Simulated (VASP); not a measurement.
# K2TeBr6 (Fm-3m) in VASP: single point with r2SCAN

Aim: the single point of K2TeBr6 with r2SCAN.

Program: VASP 6.6.1. These are calculated values, not measurements. Logs are shortened: lines on timing, memory, paths and dates and some standing lists are left out, and cuts for length are marked.

### 1 The cell of the first run

It takes space group Fm-3m (No. 225, cubic). The conventional cell has a = 10.791 Å, b = 10.791 Å, c = 10.791 Å, α = 90.00°, β = 90.00°, γ = 90.00°. K (site symmetry -43m) has 12 Br at 3.82 Å and 4 Te at 4.67 Å within 5.0 Å. Within 3.5 Å of Te (site symmetry m-3m) lie 6 Br at 2.66 Å. Within 3.5 Å of Br (site symmetry 4mm) lie 1 Te at 2.66 Å.

### 2 Single point, r2SCAN

The input, POSCAR:

```
K2TeBr6
1.0
    0.0000000000      5.3957290000      5.3957290000
    5.3957290000      0.0000000000      5.3957290000
    5.3957290000      5.3957290000      0.0000000000
K Te Br
2 1 6
Direct
    0.2500000000      0.2500000000      0.2500000000
    0.7500000000      0.7500000000      0.7500000000
    0.0000000000      0.0000000000      0.0000000000
    0.7532000000      0.2468000000      0.2468000000
    0.2468000000      0.7532000000      0.2468000000
    0.2468000000      0.7532000000      0.7532000000
    0.7532000000      0.2468000000      0.7532000000
    0.2468000000      0.2468000000      0.7532000000
    0.7532000000      0.7532000000      0.2468000000
```

The input, INCAR.step1:

```
PREC = Accurate
ENCUT = 520
ISMEAR = 1
SIGMA = 0.0448
LREAL = F
LASPH = T
NELM = 100
NBANDS = 43
GGA = PE
ALGO = Normal
EDIFF = 1E-4
LWAVE = T
LCHARG = F
```

The input, INCAR.step2:

```
PREC = Accurate
ENCUT = 520
EDIFF = 1E-7
ISMEAR = 1
SIGMA = 0.0448
LREAL = F
LASPH = T
NELM = 100
ALGO = Normal
ISIF = 2
LWAVE = F
LCHARG = T
METAGGA = R2SCAN
LMIXTAU = T
LELF = T
LVHAR = T
NBANDS = 43
ISTART = 1
```

The input, KPOINTS:

```
regular mesh
0
Gamma
  4 4 4
```

Potentials or basis: VASP PAW PBE potentials, release 64 (K_sv, Te, Br).

Launch:

```
cat potpaw_PBE.64/K_sv/POTCAR potpaw_PBE.64/Te/POTCAR potpaw_PBE.64/Br/POTCAR > POTCAR
cp INCAR.step1 INCAR
mpirun -np 1 vasp_std > vasp.out
cp INCAR.step2 INCAR
mpirun -np 1 vasp_std > vasp.out
```

OUTCAR:

```text
PREC = Accurate
   ENCUT = 520
   EDIFF = 1E-7
   ISMEAR = 1
   LREAL = F
   LASPH = T
   NELM = 100
   ISIF = 2
   METAGGA = R2SCAN
   ISTART = 1

 ion  position               nearest neighbor table
   1  0.250  0.250  0.250-
   2  0.750  0.750  0.750-
   3  0.000  0.000  0.000-   4 2.66   5 2.66   6 2.66   7 2.66   8 2.66   9 2.66
   4  0.753  0.247  0.247-   3 2.66
   5  0.247  0.753  0.247-   3 2.66
   6  0.247  0.753  0.753-   3 2.66
   7  0.753  0.247  0.753-   3 2.66
   8  0.247  0.247  0.753-   3 2.66
   9  0.753  0.753  0.247-   3 2.66

  LATTYP: Found a face centered cubic cell.
 ALAT       =    10.7914580000

  Lattice vectors:

 A1 = (   0.0000000000,   5.3957290000,   5.3957290000)
 A2 = (   5.3957290000,   0.0000000000,   5.3957290000)
 A3 = (   5.3957290000,   5.3957290000,   0.0000000000)

Analysis of symmetry for initial positions (statically):
=====================================================================
 Subroutine PRICEL returns:
 Original cell was already a primitive cell.

 Routine SETGRP: Setting up the symmetry group for a
 face centered cubic supercell.

 Subroutine GETGRP returns: Found 48 space group operations
 (whereof 48 operations were pure point group operations)
 out of a pool of 48 trial point group operations.

The static configuration has the point symmetry O_h .

Analysis of symmetry for dynamics (positions and initial velocities):
=====================================================================
 Subroutine PRICEL returns:
 Original cell was already a primitive cell.

 Routine SETGRP: Setting up the symmetry group for a
 face centered cubic supercell.

 Subroutine GETGRP returns: Found 48 space group operations
 (whereof 48 operations were pure point group operations)
 out of a pool of 48 trial point group operations.

The dynamic configuration has the point symmetry O_h .

 Subroutine INISYM returns: Found 48 space group operations
 (whereof 48 operations are pure point group operations),
 and found     1 'primitive' translations

----------------------------------------------------------------------------------------

                                     Primitive cell

  volume of cell :     314.1813

  direct lattice vectors                    reciprocal lattice vectors
     0.000000000  5.395729000  5.395729000    -0.092665884  0.092665884  0.092665884
     5.395729000  0.000000000  5.395729000     0.092665884 -0.092665884  0.092665884
     5.395729000  5.395729000  0.000000000     0.092665884  0.092665884 -0.092665884

  length of vectors
     7.630713131  7.630713131  7.630713131     0.160502020  0.160502020  0.160502020

  position of ions in fractional coordinates (direct lattice)
     0.250000000  0.250000000  0.250000000
     0.750000000  0.750000000  0.750000000
     0.000000000  0.000000000  0.000000000
     0.753200000  0.246800000  0.246800000
     0.246800000  0.753200000  0.246800000
     0.246800000  0.753200000  0.753200000
     0.753200000  0.246800000  0.753200000
     0.246800000  0.246800000  0.753200000
     0.753200000  0.753200000  0.246800000

  ion indices of the primitive-cell ions
   primitive index   ion index
                 1           1
                 2           2
                 3           3
                 4           4
                 5           5
                 6           6
                 7           7
                 8           8
                 9           9

----------------------------------------------------------------------------------------

 KPOINTS: regular mesh

Automatic generation of k-mesh.
 Grid dimensions read from file:
 generate k-points for:    4    4    4

 Generating k-lattice:

  Cartesian coordinates                     Fractional coordinates (reciprocal lattice)
    -0.023166471  0.023166471  0.023166471     0.250000000  0.000000000  0.000000000
     0.023166471 -0.023166471  0.023166471     0.000000000  0.250000000  0.000000000
     0.023166471  0.023166471 -0.023166471     0.000000000  0.000000000  0.250000000

  Length of vectors
     0.040125505  0.040125505  0.040125505

  Shift w.r.t. Gamma in fractional coordinates (k-lattice)
     0.000000000  0.000000000  0.000000000

 Subroutine IBZKPT returns following result:
 ===========================================

 Found      8 irreducible k-points:

 Following reciprocal coordinates:
            Coordinates               Weight
  0.000000  0.000000  0.000000      1.000000
  0.250000  0.000000  0.000000      8.000000
  0.500000  0.000000  0.000000      4.000000
  0.250000  0.250000  0.000000      6.000000
  0.500000  0.250000  0.000000     24.000000
 -0.250000  0.250000  0.000000     12.000000
  0.500000  0.500000  0.000000      3.000000
 -0.250000  0.500000  0.250000      6.000000
   k-points           NKPTS =      8   k-points in BZ     NKDIM =      8   number of bands    NBANDS=     43
   number of dos      NEDOS =    301   number of ions     NIONS =      9
   total plane-waves  NPLWV = 216000
   dimension x,y,z NGX =    60 NGY =   60 NGZ =   60
   dimension x,y,z NGXF=   120 NGYF=  120 NGZF=  120
   ions per type =               2   1   6
   NGX,Y,Z   is equivalent  to a cutoff of  13.07, 13.07, 13.07 a.u.
   NGXF,Y,Z  is equivalent  to a cutoff of  26.14, 26.14, 26.14 a.u.
 SYSTEM =  unknown system
   PREC   = accura    normal or accurate (medium, high low for compatibility)
   ISTART =      1    job   : 0-new  1-cont  2-samecut
   ICHARG =      0    charge: 1-file 2-atom 10-const
   ISPIN  =      1    spin polarized calculation?
   LNONCOLLINEAR =      F non collinear calculations
   LSORBIT =      F    spin-orbit coupling
   LASPH  =      T    aspherical Exc in radial PAW
   ENCUT  =  520.0 eV  38.22 Ry    6.18 a.u.  14.19 14.19 14.19*2*pi/ulx,y,z
   NELM   =    100;   NELMIN=  2; NELMDL=  0     # of ELM steps
   EDIFF  = 0.1E-06   stopping-criterion for ELM
   LREAL  =      F    real-space projection
   EDIFFG = 0.1E-05   stopping-criterion for IOM
   NSW    =      0    number of steps for IOM
   IBRION =     -1    ionic relax: 0-MD 1-quasi-New 2-CG
   NFREE  =      0    steps in history (QN), initial steepest desc. (CG)
   ISIF   =      2    stress and relaxation
   ISYM   =      2    0-nonsym 1-usesym 2-fastsym
   POTIM  = 0.5000    time-step for ionic-motion
   TEBEG  =    0.0;   TEEND  =   0.0 temperature during run
   PSTRESS=    0.0 pullay stress
   NELECT =      66.0000    total number of electrons
   NUPDOWN=      -1.0000    fix difference up-down
   EMIN   =  10.00;   EMAX   =-10.00  energy-range for DOS
   EFERMI =   0.00;   METHOD = LEGACY
   ISMEAR =     1;   SIGMA  =   0.04  broadening in eV -4-tet -1-fermi 0-gaus
   EFERMI_NEDOS =   21; number of points for ismear=-14 and -15
   IALGO  =     38    algorithm
   IMIX   =      4    mixing-type and parameters
     AMIX     =   0.40;   BMIX     =  1.00
     AMIX_MAG =   1.60;   BMIX_MAG =  1.00
  volume/ion in A,a.u.               =      34.91       235.58
  Fermi-wavevector in a.u.,A,eV,Ry     =   0.973186  1.839056 12.885965  0.947092
  Thomas-Fermi vector in A             =   2.103545
   LORBIT       =      0    0 simple, 1 ext, 2 COOP (PROOUT), +10 PAW based schemes
   METAGGA = R2SCAN    functional components
   LHFCALC =     F    Hartree Fock is set to
   AEXX    =    0.0000 exact exchange contribution
   IVDW    =     0    specifies the selected vdW correction
   LEPSILON=     F    determine dielectric tensor
   LRPA    =     F    only Hartree local field effects (RPA)
 non-spin polarized calculation
 Methfessel and Paxton  Order N= 1 SIGMA  =   0.04
  energy-cutoff  :      520.00
  volume of cell :      314.18
 maximum number of plane-waves:      8484
 NGX is ok and might be reduce to    60
   NGX = 29   NGY = 29   NGZ = 29

 number of electron      65.9999999 magnetization

 Free energy of the ion-electron system (eV)
  ---------------------------------------------------
  ext. energy  EPLUGINS =         0.00000000
  ---------------------------------------------------
  free energy    TOTEN  =      -127.20293714 eV

  energy without entropy =     -127.20330450  energy(sigma->0) =     -127.20305959

 E-fermi :   0.0939     XC(G=0):  -8.0945

 val. band max:        0.0572912836   @ k =  -0.2500   0.5000   0.2500
 cond. band min:       2.2988222384   @ k =   0.5000   0.0000   0.0000
 fundamental gap:      2.2415309548
 Fermi energy:         0.0939165636

 k-point     1 :       0.0000    0.0000    0.0000
  band No.  band energies     occupation
      1     -30.5671      2.00000
      2     -30.5666      2.00000
      3     -15.6161      2.00000
      4     -14.4176      2.00000
      5     -14.4176      2.00000
      6     -14.4176      2.00000
[... 35 lines left out ...]
     42       6.7159      0.00000
     43       6.7159      0.00000

 k-point     2 :       0.2500    0.0000    0.0000
  band No.  band energies     occupation
      1     -30.5671      2.00000
      2     -30.5667      2.00000
      3     -15.5828      2.00000
      4     -14.4954      2.00000
      5     -14.3933      2.00000
      6     -14.3933      2.00000
[... 35 lines left out ...]
     42       7.1240      0.00000
     43       7.1240      0.00000

 k-point     3 :       0.5000    0.0000    0.0000
  band No.  band energies     occupation
      1     -30.5669      2.00000
      2     -30.5669      2.00000
      3     -15.5454      2.00000
      4     -14.5748      2.00000
      5     -14.3616      2.00000
      6     -14.3616      2.00000
[... 183 lines left out ...]
      6     -14.4320      2.00000
[... 35 lines left out ...]
     42       7.7164      0.00000
     43       7.9626      0.00000

 k-point     8 :      -0.2500    0.5000    0.2500
  band No.  band energies     occupation
      1     -30.5669      2.00000
      2     -30.5669      2.00000
      3     -15.5233      2.00000
      4     -14.4895      2.00000
      5     -14.4362      2.00000
      6     -14.4362      2.00000
[... 35 lines left out ...]
     42       7.6395      0.00000
     43       7.7258      0.00000

------------------------ aborting loop because EDIFF is reached ----------------------------------------

  FORCE on cell =-STRESS in cart. coord.  units (eV):
  Direction    XX          YY          ZZ          XY          YZ          ZX
  --------------------------------------------------------------------------------------
  -------------------------------------------------------------------------------------
  Total        1.7772818      1.7772818      1.7772818      0.0000000      0.0000000     -0.0000000
  in kB        9.0633027      9.0633027      9.0633027      0.0000000      0.0000000     -0.0000000
  external PRESSURE =       9.0633027 kB  Pullay stress =       0.0000000 kB

 VOLUME and BASIS-vectors are now :
 -----------------------------------------------------------------------------
  energy-cutoff  :      520.00
  volume of cell :      314.18
      direct lattice vectors                 reciprocal lattice vectors
     0.000000000  5.395729000  5.395729000    -0.092665884  0.092665884  0.092665884
     5.395729000  0.000000000  5.395729000     0.092665884 -0.092665884  0.092665884
     5.395729000  5.395729000  0.000000000     0.092665884  0.092665884 -0.092665884

 POSITION                                       TOTAL-FORCE (eV/Angst)
 -----------------------------------------------------------------------------------
      2.69786      2.69786      2.69786         0.000000      0.000000      0.000000
      8.09359      8.09359      8.09359         0.000000      0.000000     -0.000000
      0.00000      0.00000      0.00000         0.000000      0.000000     -0.000000
      2.66333      5.39573      5.39573         0.473675      0.000000      0.000000
      5.39573      2.66333      5.39573         0.000000      0.473675      0.000000
      8.12813      5.39573      5.39573        -0.473675      0.000000      0.000000
      5.39573      8.12813      5.39573         0.000000     -0.473675      0.000000
      5.39573      5.39573      2.66333         0.000000      0.000000      0.473675
      5.39573      5.39573      8.12813         0.000000      0.000000     -0.473675
 -----------------------------------------------------------------------------------
    total drift:                               -0.000000     -0.000000     -0.000000

  FREE ENERGIE OF THE ION-ELECTRON SYSTEM (eV)
  ---------------------------------------------------
  free  energy   TOTEN  =      -127.2029371402 eV

  energy  without entropy=     -127.2033044998  energy(sigma->0) =     -127.20305959
```

Wall time 31 min (1 thread of AMD EPYC 7R43 (Zen 3), shared host); peak memory 0.55 GiB.

Results:

- Free energy: -127.2029 eV
- Pressure: 0.9 GPa
- Largest force: 0.474 eV/Å
- Band gap on the k mesh: 2.24 eV, indirect (least direct gap 2.51 eV)

Forces in eV/Å, atoms in the order of the input:
```
K    0.000  0.000  0.000
K    0.000  0.000  0.000
Te   0.000  0.000  0.000
Br   0.474  0.000  0.000
Br   0.000  0.474  0.000
Br  -0.474  0.000  0.000
Br   0.000 -0.474  0.000
Br   0.000  0.000  0.474
Br   0.000  0.000 -0.474
```

Caveat: the PAW data sets were made with another functional, which shifts forces and pressure a little; spin-orbit coupling is left out, which moves the levels of the heavy elements. r2SCAN opens gaps a little over a GGA but as a rule still falls short of measured ones.
